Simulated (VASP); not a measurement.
**Sb2Pt (Geversite): molecular dynamics**

Wanted: temperature and structure of Sb2Pt (Geversite) along a short trajectory. The start is a cell from a database of measured crystal structures.

Program: VASP 6.6.1. Level of theory: PBE; plane waves and PAW (Pt, Sb), in the first sound run; inputs show where later runs differ. Results are calculated unless marked as measured.

**1. The structure**

The structure is cubic, space group Pa-3 (No. 205). The conventional cell has a = 6.442 Å, b = 6.442 Å, c = 6.442 Å, α = 90.00°, β = 90.00°, γ = 90.00°. Nearest to Pt lie 6 Sb at 2.67 Å. Nearest to Sb lie 3 Pt at 2.67 Å and 1 Sb at 2.78 Å. Farther neighbours are not listed.

Structure file:

```xyz
12
Lattice="6.4423 0.0000 0.0000 0.0000 6.4423 0.0000 0.0000 0.0000 6.4423" Properties=species:S:1:pos:R:3 pbc="T T T"
Pt    0.0000    3.2212    3.2212
Pt    3.2212    3.2212    0.0000
Pt    3.2212    0.0000    3.2212
Pt    0.0000    0.0000    0.0000
Sb    2.4178    0.8034    5.6389
Sb    0.8034    5.6389    2.4178
Sb    5.6389    2.4178    0.8034
Sb    4.0245    4.0245    4.0245
Sb    4.0245    5.6389    0.8034
Sb    5.6389    0.8034    4.0245
Sb    0.8034    4.0245    5.6389
Sb    2.4178    2.4178    2.4178
```

**2. Relax the host**

First cell and atoms are relaxed at a raised cutoff, so that later runs start from this functional's own cell.

INCAR reads:

```
SYSTEM = Sb2Pt
PREC = Normal
ENCUT = 350
EDIFF = 1E-05
NELM = 120
ISMEAR = 0
SIGMA = 0.1
LREAL = Auto
ALGO = Fast
GGA = PE
NBANDS = 52
LASPH = .TRUE.
LORBIT = 11
LWAVE = .FALSE.
LCHARG = .FALSE.
KPAR = 2
NCORE = 2
IBRION = 2
NSW = 40
ISIF = 3
EDIFFG = -0.03
POTIM = 0.4
```

POSCAR reads:

```
Sb2Pt
1.0
    6.4423000000      0.0000000000      0.0000000000
    0.0000000000      6.4423000000      0.0000000000
    0.0000000000      0.0000000000      6.4423000000
Pt Sb
4 8
Direct
    0.0000000000      0.5000000000      0.5000000000
    0.5000000000      0.5000000000      0.0000000000
    0.5000000000      0.0000000000      0.5000000000
    0.0000000000      0.0000000000      0.0000000000
    0.3753000000      0.1247000000      0.8753000000
    0.1247000000      0.8753000000      0.3753000000
    0.8753000000      0.3753000000      0.1247000000
    0.6247000000      0.6247000000      0.6247000000
    0.6247000000      0.8753000000      0.1247000000
    0.8753000000      0.1247000000      0.6247000000
    0.1247000000      0.6247000000      0.8753000000
    0.3753000000      0.3753000000      0.3753000000
```

KPOINTS reads:

```
Automatic mesh
0
Gamma
3 3 3
0 0 0
```

Potentials, in the order of the species: Pt and Sb (PBE family, release 64).

Started as:

```sh
> mpirun -np 4 vasp_std
```

What it wrote:

```text
[banner, memory and clock lines left out]
running    4 mpi-ranks, on    1 nodes
 distrk:  each k-point on    2 cores,    2 groups
 distr:  one band on    2 cores,    1 groups

 POSCAR found type information on POSCAR PtSb
 POSCAR found :  2 types and      12 ions
 LDA part: xc-table for (Slater+PW92), standard interpolation
 POSCAR, INCAR and KPOINTS ok, starting setup
 FFT: planning ... GRIDC
 FFT: planning ... GRID_SOFT
 FFT: planning ... GRID
 WAVECAR not read
 entering main loop
       N       E                     dE             d eps       ncg     rms          rms(c)
DAV:   1     0.389808703372E+03    0.38981E+03   -0.24483E+04   416   0.948E+02
DAV:   2    -0.392859161881E+02   -0.42909E+03   -0.40980E+03   500   0.209E+02
DAV:   3    -0.643143856073E+02   -0.25028E+02   -0.24308E+02   480   0.548E+01
DAV:   4    -0.648337987018E+02   -0.51941E+00   -0.51372E+00   496   0.812E+00
DAV:   5    -0.648459646840E+02   -0.12166E-01   -0.12105E-01   480   0.129E+00    0.176E+01
RMM:   6    -0.633107109943E+02    0.15353E+01   -0.92935E+00   416   0.110E+01    0.769E+00
RMM:   7    -0.628914795028E+02    0.41923E+00   -0.10457E+00   416   0.384E+00    0.463E+00
RMM:   8    -0.628053273574E+02    0.86152E-01   -0.21981E-01   416   0.187E+00    0.656E-01
RMM:   9    -0.628020454023E+02    0.32820E-02   -0.50475E-02   416   0.891E-01    0.344E-01
RMM:  10    -0.628033731924E+02   -0.13278E-02   -0.11152E-02   416   0.449E-01    0.171E-01
RMM:  11    -0.628030094287E+02    0.36376E-03   -0.59739E-03   417   0.289E-01    0.629E-02
RMM:  12    -0.628029960079E+02    0.13421E-04   -0.12486E-03   422   0.139E-01    0.376E-02
RMM:  13    -0.628029890893E+02    0.69185E-05   -0.33417E-04   419   0.638E-02    0.127E-02
RMM:  14    -0.628029973173E+02   -0.82279E-05   -0.91477E-05   390   0.327E-02
   1 F= -.62802997E+02 E0= -.62792007E+02  d E =-.628030E+02
 curvature:   0.00 expect dE= 0.000E+00 dE for cont linesearch  0.000E+00
 trial: gam= 0.00000 g(F)=  0.278E-02 g(S)=  0.889E+00 ort = 0.000E+00 (trialstep = 0.100E+01)
 search vector abs. value=  0.892E+00
 bond charge predicted
       N       E                     dE             d eps       ncg     rms          rms(c)
DAV:   1    -0.683521947627E+02   -0.55492E+01   -0.81143E+01   420   0.455E+01    0.177E+01
RMM:   2    -0.636597199218E+02    0.46925E+01   -0.23477E+01   416   0.180E+01    0.849E+00
RMM:   3    -0.629693761561E+02    0.69034E+00   -0.19633E+00   416   0.540E+00    0.414E+00
RMM:   4    -0.628805599672E+02    0.88816E-01   -0.21087E-01   417   0.149E+00    0.269E+00
RMM:   5    -0.628505397804E+02    0.30020E-01   -0.11627E-01   420   0.934E-01    0.703E-01
RMM:   6    -0.628524039579E+02   -0.18642E-02   -0.22082E-02   422   0.431E-01    0.202E-01
RMM:   7    -0.628527466566E+02   -0.34270E-03   -0.33835E-03   439   0.194E-01    0.163E-01
RMM:   8    -0.628528669918E+02   -0.12034E-03   -0.76498E-04   420   0.104E-01    0.905E-02
RMM:   9    -0.628528328653E+02    0.34127E-04   -0.32630E-04   418   0.657E-02    0.274E-02
RMM:  10    -0.628528438561E+02   -0.10991E-04   -0.96049E-05   379   0.309E-02    0.258E-02
RMM:  11    -0.628528444565E+02   -0.60047E-06   -0.13794E-05   257   0.130E-02
   2 F= -.62852844E+02 E0= -.62838780E+02  d E =-.498471E-01
 trial-energy change:   -0.049847  1 .order   -0.083510   -0.891618    0.724598
 step:   0.5205(harm=  0.5517)  dis= 0.00110  next Energy=   -63.030286 (dE=-0.227E+00)
 bond charge predicted
       N       E                     dE             d eps       ncg     rms          rms(c)
DAV:   1    -0.643559498154E+02   -0.15031E+01   -0.18747E+01   420   0.220E+01    0.760E+00
RMM:   2    -0.633279817581E+02    0.10280E+01   -0.70811E+00   416   0.957E+00    0.313E+00
RMM:   3    -0.630548615600E+02    0.27312E+00   -0.63097E-01   416   0.304E+00    0.853E-01
RMM:   4    -0.630298158940E+02    0.25046E-01   -0.16092E-01   416   0.107E+00    0.435E-01
RMM:   5    -0.630256995686E+02    0.41163E-02   -0.32340E-02   416   0.680E-01    0.362E-01
RMM:   6    -0.630258863050E+02   -0.18674E-03   -0.43809E-03   416   0.232E-01    0.148E-01
RMM:   7    -0.630261260447E+02   -0.23974E-03   -0.13520E-03   419   0.122E-01    0.720E-02
RMM:   8    -0.630260455875E+02    0.80457E-04   -0.65333E-04   415   0.885E-02    0.297E-02
RMM:   9    -0.630260529144E+02   -0.73269E-05   -0.11999E-04   399   0.354E-02    0.873E-03
RMM:  10    -0.630260527556E+02    0.15880E-06   -0.18657E-05   264   0.151E-02
   3 F= -.63026053E+02 E0= -.63015526E+02  d E =-.223055E+00
 curvature:  -0.27 expect dE=-0.136E-03 dE for cont linesearch -0.123E-03
 trial: gam= 0.00000 g(F)=  0.349E-04 g(S)=  0.462E-03 ort =-0.199E-01 (trialstep = 0.904E+00)
 search vector abs. value=  0.497E-03
 reached required accuracy - stopping structural energy minimisation
```

The job ended after 25 s (4 MPI ranks of AMD EPYC 7R43, shared host; peak memory 0.51 GiB; 95 s of CPU time).

The logs omit lines about the potential files and the build; timing stands in the text.

OUTCAR, selected parts (step 2):

```text
ion  position               nearest neighbor table
   1  0.000  0.500  0.500-   6 2.67   7 2.67   8 2.67  10 2.67  11 2.67  12 2.67
   2  0.500  0.500  0.000-   5 2.67   7 2.67   8 2.67   9 2.67  11 2.67  12 2.67
   3  0.500  0.000  0.500-   5 2.67   6 2.67   8 2.67   9 2.67  10 2.67  12 2.67
   4  0.000  0.000  0.000-   5 2.67   6 2.67   7 2.67   9 2.67  10 2.67  11 2.67
   5  0.375  0.125  0.875-   2 2.67   3 2.67   4 2.67   9 2.78  10 3.60  11 3.60  12 3.60  12 3.60
                            11 3.60  10 3.60
   6  0.125  0.875  0.375-   1 2.67   3 2.67   4 2.67  10 2.78   9 3.60  11 3.60  12 3.60  11 3.60
                            12 3.60   9 3.60
   7  0.875  0.375  0.125-   1 2.67   2 2.67   4 2.67  11 2.78  10 3.60   9 3.60  12 3.60  10 3.60
                             9 3.60  12 3.60
   8  0.625  0.625  0.625-   1 2.67   2 2.67   3 2.67  12 2.78  10 3.60  11 3.60   9 3.60   9 3.60
                            10 3.60  11 3.60
   9  0.625  0.875  0.125-   2 2.67   3 2.67   4 2.67   5 2.78   6 3.60   7 3.60   8 3.60   8 3.60
                             7 3.60   6 3.60
  10  0.875  0.125  0.625-   1 2.67   3 2.67   4 2.67   6 2.78   5 3.60   7 3.60   8 3.60   7 3.60
                             8 3.60   5 3.60
  11  0.125  0.625  0.875-   1 2.67   2 2.67   4 2.67   7 2.78   6 3.60   5 3.60   8 3.60   6 3.60
                             5 3.60   8 3.60
  12  0.375  0.375  0.375-   1 2.67   2 2.67   3 2.67   8 2.78   6 3.60   7 3.60   5 3.60   5 3.60
                             6 3.60   7 3.60

  LATTYP: Found a simple cubic cell.
 ALAT       =     6.4423000000

 Subroutine GETGRP returns: Found 24 space group operations
 (whereof  6 operations were pure point group operations)

The static configuration has the point symmetry S_6 .
 The point group associated with its full space group is T_h .

 Found      4 irreducible k-points:

   k-points           NKPTS =      4   k-points in BZ     NKDIM =      4   number of bands    NBANDS=     52

   dimension x,y,z NGX =    30 NGY =   30 NGZ =   30
   dimension x,y,z NGXF=    60 NGYF=   60 NGZF=   60

   ENCUT  =  350.0 eV  25.72 Ry    5.07 a.u.   9.83  9.83  9.83*2*pi/ulx,y,z

   NELECT =      80.0000    total number of electrons

 k-points in reciprocal lattice and weights: Automatic mesh
   0.00000000  0.00000000  0.00000000       0.037
   0.33333333  0.00000000  0.00000000       0.222
   0.33333333  0.33333333  0.00000000       0.444
   0.33333333  0.33333333  0.33333333       0.296

 average (electrostatic) potential at core
       1 -65.8636       2 -65.8636       3 -65.8636       4 -65.8636       5 -84.2137
       6 -84.2137       7 -84.2137       8 -84.2137       9 -84.2137      10 -84.2137
      11 -84.2137      12 -84.2137

 E-fermi :   8.7350

 k-point     1 :       0.0000    0.0000    0.0000
  band No.  band energies     occupation
    ...
     39       8.1693      2.00000
     40       8.1693      2.00000
     41       8.6121      1.91791
     42       8.6121      1.91791
     43       8.6121      1.91791
     44       9.6554      0.00000
     45      11.7944      0.00000
     46      11.7944      0.00000
     47      11.7944      0.00000
     48      12.8902      0.00000
    ...

 k-point     2 :       0.3333    0.0000    0.0000
  band No.  band energies     occupation
    ...
     36       6.8500      2.00000
     37       7.5018      2.00000
     38       7.5596      2.00000
     39       7.9286      2.00000
     40       8.4013      2.00000
     41       9.0591      0.00000
     42       9.0968      0.00000
     43       9.2641      0.00000
     44      10.1743      0.00000
     45      10.9593      0.00000
    ...

 k-point     3 :       0.3333    0.3333    0.0000
  band No.  band energies     occupation
    ...
     36       7.4037      2.00000
     37       7.4203      2.00000
     38       7.6621      2.00000
     39       7.9563      2.00000
     40       8.6851      1.51943
     41       9.4015      0.00000
     42       9.5015      0.00000
     43       9.9671      0.00000
     44      10.2733      0.00000
     45      10.4740      0.00000
    ...

  Total       -0.2187703     -0.2187703     -0.2187703      0.0000000      0.0000000     -0.0000000
  in kB       -1.2497108     -1.2497108     -1.2497108      0.0000000      0.0000000     -0.0000000
  external PRESSURE =      -1.2497108 kB  Pullay stress =       0.0000000 kB

  energy-cutoff  :      350.00
  volume of cell :      280.47
      direct lattice vectors                 reciprocal lattice vectors
     6.545806261  0.000000000  0.000000000     0.152769569  0.000000000 -0.000000000
    -0.000000000  6.545806261 -0.000000000    -0.000000000  0.152769569  0.000000000
     0.000000000  0.000000000  6.545806261    -0.000000000  0.000000000  0.152769569

 POSITION                                       TOTAL-FORCE (eV/Angst)
 -----------------------------------------------------------------------------------
     -0.00000      3.27290      3.27290        -0.000000      0.000000     -0.000000
      3.27290      3.27290      0.00000        -0.000000      0.000000     -0.000000
      3.27290      0.00000      3.27290         0.000000      0.000000     -0.000000
      0.00000      0.00000      0.00000         0.000000      0.000000     -0.000000
      2.45549      0.81741      5.72840        -0.006143      0.006143     -0.006143
      0.81741      5.72840      2.45549         0.006143     -0.006143     -0.006143
      5.72840      2.45549      0.81741        -0.006143     -0.006143      0.006143
      4.09031      4.09031      4.09031         0.006143      0.006143      0.006143
      4.09031      5.72840      0.81741         0.006143     -0.006143      0.006143
      5.72840      0.81741      4.09031        -0.006143      0.006143      0.006143
      0.81741      4.09031      5.72840         0.006143      0.006143     -0.006143
      2.45549      2.45549      2.45549        -0.006143     -0.006143     -0.006143
 -----------------------------------------------------------------------------------
    total drift:                                0.000000     -0.000000      0.000000

  FREE ENERGIE OF THE ION-ELECTRON SYSTEM (eV)
  ---------------------------------------------------
  free  energy   TOTEN  =       -63.0260527556 eV

  energy  without entropy=      -63.0049997128  energy(sigma->0) =      -63.01552623

 reached required accuracy - stopping structural energy minimisation

 total charge
# of ion       s       p       d       tot
------------------------------------------
    1        0.675   0.642   8.060   9.377
    2        0.675   0.642   8.060   9.377
    3        0.675   0.642   8.060   9.377
    4        0.675   0.642   8.060   9.377
    5        1.150   1.194   0.057   2.400
    6        1.150   1.194   0.057   2.400
    7        1.150   1.194   0.057   2.400
    8        1.150   1.194   0.057   2.400
    9        1.150   1.194   0.057   2.400
   10        1.150   1.194   0.057   2.400
   11        1.150   1.194   0.057   2.400
   12        1.150   1.194   0.057   2.400
--------------------------------------------------
tot         11.896  12.116  32.695  56.707

[... 1 further part left out ...]
```

The k-mesh is coarse for a metal. The run keeps the 24 symmetry operations of its start, so it cannot find a distortion of lower symmetry.

Relaxation path:

```tsv
step	energy less that of the first step (eV)	largest force (eV/Å)	pressure (GPa)	volume (Å³)
1	0.0000	0.0948	5.75	267.38
2	-0.0498	0.0855	-4.27	292.91
3	-0.2231	0.0106	-0.12	280.47
```

```tsv
conventional cell, symmetrised	before	after	change
a (Å)	6.442	6.546	+1.6 %
b (Å)	6.442	6.546	+1.6 %
c (Å)	6.442	6.546	+1.6 %
volume (Å³/atom)	22.28	23.37	+4.9 %
```

Final coordinates:

```cif
data_structure
_symmetry_space_group_name_H-M 'P 1'
_symmetry_Int_Tables_number 1
_cell_length_a 6.5458
_cell_length_b 6.5458
_cell_length_c 6.5458
_cell_angle_alpha 90.000
_cell_angle_beta 90.000
_cell_angle_gamma 90.000
_cell_volume 280.47
loop_
_atom_site_label
_atom_site_type_symbol
_atom_site_fract_x
_atom_site_fract_y
_atom_site_fract_z
_atom_site_occupancy
Pt1 Pt 0.00000 0.50000 0.50000 1
Pt2 Pt 0.50000 0.50000 0.00000 1
Pt3 Pt 0.50000 0.00000 0.50000 1
Pt4 Pt 0.00000 0.00000 0.00000 1
Sb5 Sb 0.37512 0.12488 0.87512 1
Sb6 Sb 0.12488 0.87512 0.37512 1
Sb7 Sb 0.87512 0.37512 0.12488 1
Sb8 Sb 0.62488 0.62488 0.62488 1
Sb9 Sb 0.62488 0.87512 0.12488 1
Sb10 Sb 0.87512 0.12488 0.62488 1
Sb11 Sb 0.12488 0.62488 0.87512 1
Sb12 Sb 0.37512 0.37512 0.37512 1
```

Numbers from this step:

| Quantity | Value |
| --- | --- |
| electronic cycles | 35 |
| electrons | 80 |
| free energy (TOTEN) | -63.0261 eV |
| energy at zero smearing | -63.0155 eV |
| Fermi energy | 8.735 eV |
| labelled metallic, from the levels on this mesh | yes |

The run ended after 3 ionic steps, 0.223 eV below its first step, once forces and stress met EDIFFG = -0.03.

(Part 1 of 3 ends here.)

[Lines on the potential files, build, host, timing and source positions are cut from VASP's logs without a mark.]

[Logs are printed without paths, hosts, clocks, repeated set-up lines and the standing remarks that a program may print on its own settings, such as how far it seeks lower states.]

[Hosts, paths, dates, database ids (printed as entryN), source tags and the programs' standing remarks are cut or masked in the printed files.]

[Runs that stopped without an error message from VASP are left out.]
